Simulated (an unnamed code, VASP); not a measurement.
# Cross-check of BeS between VASP and the unnamed code

Wanted: the spread between two codes on one cell, functional and k mesh. The cell is taken from a series of runs on this material, whose earlier steps may have relaxed, scaled, displaced or heated it; both programs get it as it stands.

Method: plane waves, with VASP 6.6.1 beside it; LDA, in the unnamed code.

### 1. The structure

Symmetry: F-43m, No. 216, cubic system. Conventional cell: a = 4.875 Å, b = 4.875 Å, c = 4.875 Å, α = 90.00°, β = 90.00°, γ = 90.00°. Be has 4 S at 2.11 Å nearest. S has 4 Be at 2.11 Å nearest. Farther neighbours and most contacts between anions are not listed.

### 2. The unnamed code: zone-centre phonons, LDA

The unnamed code runs on its default PAW (the set named soft_2) files.

Second derivatives magnify differences that forces hide, and they need a tight electronic threshold.

input.yaml

```yaml
crystal:
  lattice:
    - [0.0, 2.4375232048, 2.4375232048]
    - [2.4375232048, 0.0, 2.4375232048]
    - [2.4375232048, 2.4375232048, 0.0]
  atoms:
    - { symbol: Be, position: [0.0, 0.0, 0.0] }
    - { symbol: S, position: [0.25, 0.25, 0.25] }
kpoints:
  mp_grid: { grid: [8, 8, 8] }
hamiltonian:
  xc: lda
scf:
  occupations: { method: fixed }
output:
  eigenvalues: true
phonons:
  method: dfpt
  dielectric: true
  rigid_motions: translations
  qmesh: [4, 4, 4]
  temperatures: { t_max: 1000, t_step: 50 }
  qpath:
    path:
      - [[0.0, 0.0, 0.0], [-0.5, -0.5, 0.0], [-0.375, -0.375, 0.25]]
      - [[-0.375, 0.0, 0.375], [0.0, 0.0, 0.0], [0.0, 0.0, 0.5], [-0.5, -0.25, 0.25], [-0.5, -0.5, 0.0]]
    npoints: 10
```

Command:

```
dft run input.yaml --threads 4 --pin off --max-ram 16384MiB --backend cpu --events-out ev --progress --plain --runs-dir out
```

Numbers of over 12 decimals in the logs are rounded to 6 here.

Output:

```text
Warning: phonons: the dynamical matrix that this run interpolates holds no multipole term above the dipole-dipole one, and a site of this crystal is no centre of inversion, so its interpolated transverse optical and acoustic branches and sound speeds can stay off near Gamma, and the density of states and the thermodynamics with them. What a run solves at a wave vector of phonons.qpoints, Gamma apart, where the deck admits one, is free of this, and under fd what a larger phonons.supercell samples
Engine: dft, aarch64-unknown-linux-gnu
Pseudopotentials: kind: paw
Pseudopotential: Be, paw, valence charge 2, recommended cutoff 420 eV (normal), Be.paw
Pseudopotential: S, paw, valence charge 6, recommended cutoff 420 eV (normal), S.paw
Functional definition: SPW92
  exchange = slater_x
  correlation = pw_c
Crystal: 2 atoms, lattice volume = 28.965 Å³
Basis set: ecut = 420 eV, 537 PW (Γ), exchange–correlation on 48×48×48 points (8 copies of the dense FFT grid, shifted against one another)
Bands: 8, of which v1, the nominal top of the filled ones, is band 4 counted from 1 (3 counted from 0)
Symmetry: 24 space group operations
k-points: 95 of 512 (irreducible under 4 space group operations, time reversal used)
Non-local potential: Be, projectors of the file, l = 0: 2, l = 1: 2, l = 2: 1
Non-local potential: S, projectors of the file, l = 0: 2, l = 1: 2, l = 2: 2
PAW form: soft (Blöchl's): semilocal exchange-correlation on the pseudo side does not see the compensation charge
PAW frozen core: Be, regenerated for the run's functional, and the local potential with it (the file was generated under x = pbe(κ = 0.804, μ = 0.219515), c = pbe(β = 0.066725))
PAW frozen core: S, regenerated for the run's functional, and the local potential with it (the file was generated under x = pbe(κ = 0.804, μ = 0.219515), c = pbe(β = 0.066725))
PAW one-centre angular grid: Be, 110 points (default); XC on 64 Gauss nodes
PAW one-centre angular grid: S, 110 points (default); XC on 64 Gauss nodes
Initial density: superposition of atomic densities (neutral atoms: chi_scale 0, normalization atom), corrected by the library's trained network
Initial wavefunctions: pseudopotential atomic-orbital guess
Functional: x = slater, c = lda
SCF iter   1: F=—  HF=-959.999604 eV  |F-HF|=—  |Δ(HF+E_count)|=         —  Δρ=4.47e-3  dr2=3.67e-3  ethr=1.77e-3  ⟨swp⟩=4.6  Hψ=5484  notcnv=0  defer=155
preconditioner: auto → none  [insulator: Δε(μ)=2.903 eV  Ē_g=12.549 eV  n_scr=0 (ndim 8)  ℏωp=19.5 eV  f_vac=0.000  ε∞_Penn≈3.4]
SCF iter   2: F=—  HF=-959.998694 eV  |F-HF|=—  |Δ(HF+E_count)|=   9.10e-4  Δρ=2.14e-3  dr2=7.55e-4  ethr=4.59e-5  ⟨swp⟩=1.1  Hψ=1532  notcnv=0  defer=155
SCF iter   3: F=—  HF=-959.998532 eV  |F-HF|=—  |Δ(HF+E_count)|=   1.62e-4  Δρ=2.67e-4  dr2=2.62e-5  ethr=9.44e-6  ⟨swp⟩=2.0  Hψ=969  notcnv=0  defer=179
SCF iter   4: F=—  HF=-959.998523 eV  |F-HF|=—  |Δ(HF+E_count)|=   9.38e-6  Δρ=7.54e-5  dr2=2.38e-6  ethr=3.27e-7  ⟨swp⟩=2.0  Hψ=1095  notcnv=0  defer=7
SCF iter   5: F=—  HF=-959.998523 eV  |F-HF|=—  |Δ(HF+E_count)|=   1.39e-7  Δρ=1.06e-5  dr2=3.60e-8  ethr=2.97e-8  ⟨swp⟩=2.5  Hψ=1110  notcnv=0
SCF iter   6: F=—  HF=-959.998523 eV  |F-HF|=—  |Δ(HF+E_count)|=   5.91e-7  Δρ=1.92e-6  dr2=9.59e-10  ethr=4.50e-10  ⟨swp⟩=2.6  Hψ=1125  notcnv=0
SCF iter   7: F=—  HF=-959.998523 eV  |F-HF|=—  |Δ(HF+E_count)|=  8.49e-11  Δρ=8.13e-7  dr2=2.56e-10  ethr=1.25e-12  ⟨swp⟩=6.7  Hψ=3878  notcnv=0
SCF iter   8: F=-959.998523 eV  HF=-959.998523 eV  |F-HF|=1.93e-12  |Δ(HF+E_count)|=  8.29e-11  Δρ=8.63e-8  dr2=2.83e-12  ethr=1.25e-12  ⟨swp⟩=5.8  Hψ=2768  notcnv=0
SCF 1 converged in 8 iterations: F = -959.998523 eV  dr2 = 2.83e-12
  greatest PAW one-centre occupation: 0.837 electrons in one spin orbital (limit 2), on the S atom at site 1 (counted from 0), in its partial waves of l = 0
DFPT response loops at Γ: preconditioner auto → none (the input reference at scf.mixing.eps_inf says where Resta's filter doesn't serve); β = 0.50; Broyden in place of MSR1
── the response to a field inside a basis, on 8×8×8 k-points: an SCF that follows is theirs, and a resumed run solves both again ──
Bands: 5, of which v1, the nominal top of the filled ones, is band 4 counted from 1 (3 counted from 0)
k-points: 60 of 512 (irreducible under 6 space group operations, time reversal used)
Initial density: handed on by an earlier stage of this run
Initial wavefunctions: pseudopotential atomic-orbital guess (no wavefunctions were taken with the density)
Eigensolver: Dense (60 Hₖ)
SCF iter   1: F=—  HF=-959.998361 eV  |F-HF|=—  |Δ(HF+E_count)|=         —  Δρ=1.10e-4  dr2=5.15e-7  ethr=1.00e-1
preconditioner: auto → none  [insulator: Δε(μ)=3.175 eV  Ē_g=10.275 eV  n_scr=0 (ndim 8)  ℏωp=19.5 eV  f_vac=0.000  ε∞_Penn≈4.6]
SCF iter   2: F=—  HF=-959.998361 eV  |F-HF|=—  |Δ(HF+E_count)|=   4.03e-7  Δρ=5.57e-5  dr2=1.24e-7  ethr=6.44e-9
SCF iter   3: F=-959.998361 eV  HF=-959.998361 eV  |F-HF|=7.81e-9  |Δ(HF+E_count)|=   1.46e-7  Δρ=5.29e-6  dr2=1.04e-8  ethr=1.55e-9
SCF 1 converged in 3 iterations: F = -959.998361 eV  dr2 = 1.04e-8
DFPT response loops at Γ: mixed as the last ones told, above
NSCF: frozen V_eff on 29 k-points
NSCF: frozen V_eff on 576 k-points
[...]
Internal energy: -959.998523 eV  (E = F + TS)
E sigma→0 (E₀):  -959.998523 eV
Fermi energy:    4.988722 eV
--- Per-component energies (eV) ---
  E_band       = -0.994309
  E_kinetic    = 128.125805
  E_local      = -118.642354  (includes V_loc(G=0)·N_el)
  E_nonlocal   = 33.868965
  E_hartree    = 35.829921
  E_xc         = -116.135239
  E_vxc        = -108.954708  (∫ρ·V_xc dr)
  E_paw        = -623.954236  (= ΣΔE_a)
  E_vpaw       = -7.051875  (= ΣTr[D̂ρ^β])
  E_aug_tail   = 0.000001  (compensation charges beyond the density's cutoff)
  E_ewald      = -299.274873
  E_core_change = 0.183485  (= ΣΔE_core)
  E_smearing   = -0.000000  (= −TS)
  E_closure    = -0.000000  (closes the sum)
  Σ components = -959.998523   (vs F -959.998523, Δ=0.00e0)
--- Band table (eV; the first three rows and the last of 95) ---
  k-point 0: bands = ["-8.5780", "4.9887", "4.9887", "4.9887", "10.5123", "10.5123", "10.5123", "10.5171"]
  k-point 1: bands = ["-8.4033", "3.7859", "4.7908", "4.7908", "10.3665", "10.8621", "10.8621", "11.8771"]
  k-point 2: bands = ["-7.9223", "1.6979", "4.3968", "4.3968", "10.3273", "11.3980", "11.3980", "13.9452"]
  k-point 94: bands = ["-6.4085", "0.8014", "1.1376", "1.6529", "11.2665", "12.8636", "13.1707", "13.6767"]
--- Phonons (Γ-DFPT): 2 representative perturbations + reference, on 95 of 512 k-points (Σ response iterations 5) ---
  k mesh reduced under 4 symmetry operations, with k and −k counted as one. Each operation leaves every solved perturbation unchanged. A smaller set is not considered because the run solves the response to a homogeneous field
  ASR residual: 4.128e-5 → 0.000e0 eV/Å²; symmetrization residual: 1.215e-8 eV/Å²
  ASR residual per site (eV/Å²): 1.03e-5 4.13e-5
  Γ frequencies (cm⁻¹): 0.00 0.00 0.00 552.41 552.41 552.41
  ε∞ (high-frequency dielectric tensor):
        5.344055     0.000000     0.000000
        0.000000     5.344055     0.000000
        0.000000     0.000000     5.344055
  ε⁰ (static dielectric tensor: ions relaxed, cell fixed):
        7.364452     0.000000     0.000000
        0.000000     7.364452    -0.000000
        0.000000    -0.000000     7.364452
  ε⁰ − ε∞ (ionic part):
        2.020397     0.000000     0.000000
        0.000000     2.020397    -0.000000
        0.000000    -0.000000     2.020397
  softest optical mode at Γ: 552.41 cm⁻¹; the repairs (sum rule, projections) moved no ω² at Γ by more than (0.59 cm⁻¹)²
  Born effective charges Z* (e; rows j = field, columns β = displacement):
    site 0:
         1.59782    0.00000   -0.00000
         0.00000    1.59782    0.00000
         0.00000    0.00000    1.59782
    site 1:
        -1.59782   -0.00000    0.00000
        -0.00000   -1.59782   -0.00000
        -0.00000   -0.00000   -1.59782
  Z* charge neutrality: 9.540e-5 e pre-enforcement
  solved inside a basis spanned on kpoints, on 8×8×8 k-points, its susceptibility summed on 12×12×12: ε∞ is read to err by 1.3e-2, Z* by 6.5e-3 e (field_mesh: kpoints solves on kpoints); Z* is corrected for what the basis lacks
  optical modes at Γ without the LO–TO term, one row a degenerate level:
      ω (cm⁻¹)  modes    IR ((D/Å)²/amu)
        552.41      3            25.1184
  optical modes at Γ + LO–TO along q̂ = [1.0000, 0.0000, 0.0000]:
      ω (cm⁻¹)  modes    IR ((D/Å)²/amu)
        552.41      2            16.7456
        648.47      1             8.3728
  optical modes at Γ + LO–TO along q̂ = [0.0000, 1.0000, 0.0000]:
      ω (cm⁻¹)  modes    IR ((D/Å)²/amu)
        552.41      2            16.7456
        648.47      1             8.3728
  optical modes at Γ + LO–TO along q̂ = [0.0000, 0.0000, 1.0000]:
      ω (cm⁻¹)  modes    IR ((D/Å)²/amu)
        552.41      2            16.7456
        648.47      1             8.3728
--- Phonons (arbitrary-q DFPT): 8 irreducible q on the 4×4×4 mesh ---
  q = [0.0000, 0.0000, 0.0000] (star 1, of the zone-centre solve; hermiticity 3.08e-9, symmetrization 3.83e-15): 0.00 0.00 0.00 552.41 552.41 552.41
  q = [0.0000, 0.0000, 0.2500] (star 8, 2 solved perturbations on 288 of 512 k-point pairs; hermiticity 1.95e-8, symmetrization 2.21e-9): 124.17 124.17 245.19 538.18 538.18 626.79
  q = [0.0000, 0.0000, -0.5000] (star 4, 2 solved perturbations on 150 of 512 k-point pairs; hermiticity 3.27e-7, symmetrization 2.22e-7): 164.48 164.48 357.00 531.24 531.24 597.21
  q = [0.0000, 0.2500, 0.2500] (star 6, 4 solved perturbations in 528 linear systems a pass and spin channel, the states on 164 of 512 k-point pairs; hermiticity 1.42e-8, symmetrization 3.31e-9): 171.07 171.07 248.86 518.36 518.36 645.76
  q = [0.0000, 0.2500, -0.5000] (star 24, 4 solved perturbations in 1600 linear systems a pass and spin channel, the states on 512 of 512 k-point pairs; hermiticity 2.87e-8, symmetrization 3.44e-9): 206.43 255.90 327.66 508.11 514.04 596.97
  q = [0.0000, 0.2500, -0.2500] (star 12, 4 solved perturbations in 904 linear systems a pass and spin channel, the states on 288 of 512 k-point pairs; hermiticity 3.73e-8, symmetrization 1.18e-14): 181.60 250.12 300.94 521.36 527.16 583.40
  q = [0.0000, -0.5000, -0.5000] (star 3, 4 solved perturbations in 308 linear systems a pass and spin channel, the states on 95 of 512 k-point pairs; hermiticity 1.45e-8, symmetrization 1.11e-9): 232.17 232.17 358.11 492.51 492.51 643.59
  q = [0.2500, -0.5000, -0.2500] (star 6, 4 solved perturbations in 502 linear systems a pass and spin channel, the states on 164 of 512 k-point pairs; hermiticity 5.89e-7, symmetrization 2.95e-7): 269.40 279.52 318.49 499.69 525.01 560.49
  sum rule: each row above includes the acoustic sum rule's correction from the zone centre's row sums; it moved no ω² by more than (0.59 cm⁻¹)²
  mesh force constants: q→R imaginary residual 1.15e-18; ASR residual 4.128e-5 → 0.000e0 eV/Å²; symmetrization residual 7.105e-15 eV/Å²
  interpolated dispersion: 63 rows × 6 modes
  density of states and harmonic sums: on the 24×24×24 q-mesh, interpolated from the force constants of a 4×4×4 supercell (with the dipole–dipole term)
  largest difference from the sums on the solved wave vectors: F 8.98e-3 eV, S 1.30e-5 and C_V 4.00e-6 eV/K
  zero-point energy: 0.146077 eV/cell   skipped modes (ω ≤ 0): 3   left out of the sums: 3.62e-5 of the cell's modes: C_V's classical limit lies that fraction below 3 k_B per atom; for a crystal, a wire or a layer, F and S can be off by more, and a phonons.interpolated_qmesh denser along its periods is the remedy for the sampling
[key lines of the parts left out:]
SCF converged after 8 iterations
Free energy (F): -959.998523 eV
```

Wall time 17 s (4 threads of Arm Neoverse V2, shared host); peak memory 0.59 GiB.

[end of part 1 of 2]

[Lines on the potential files, build, host, timing and source positions are cut from VASP's logs without a mark.]

[Logs are printed without paths, hosts, clocks, repeated set-up lines and the standing remarks that a program may print on its own settings, such as how far it seeks lower states.]

[Hosts, paths, dates, database ids (printed as entryN), source tags and the programs' standing remarks are cut or masked in the printed files.]

[VASP runs that did not converge can be left out without a line of their own.]
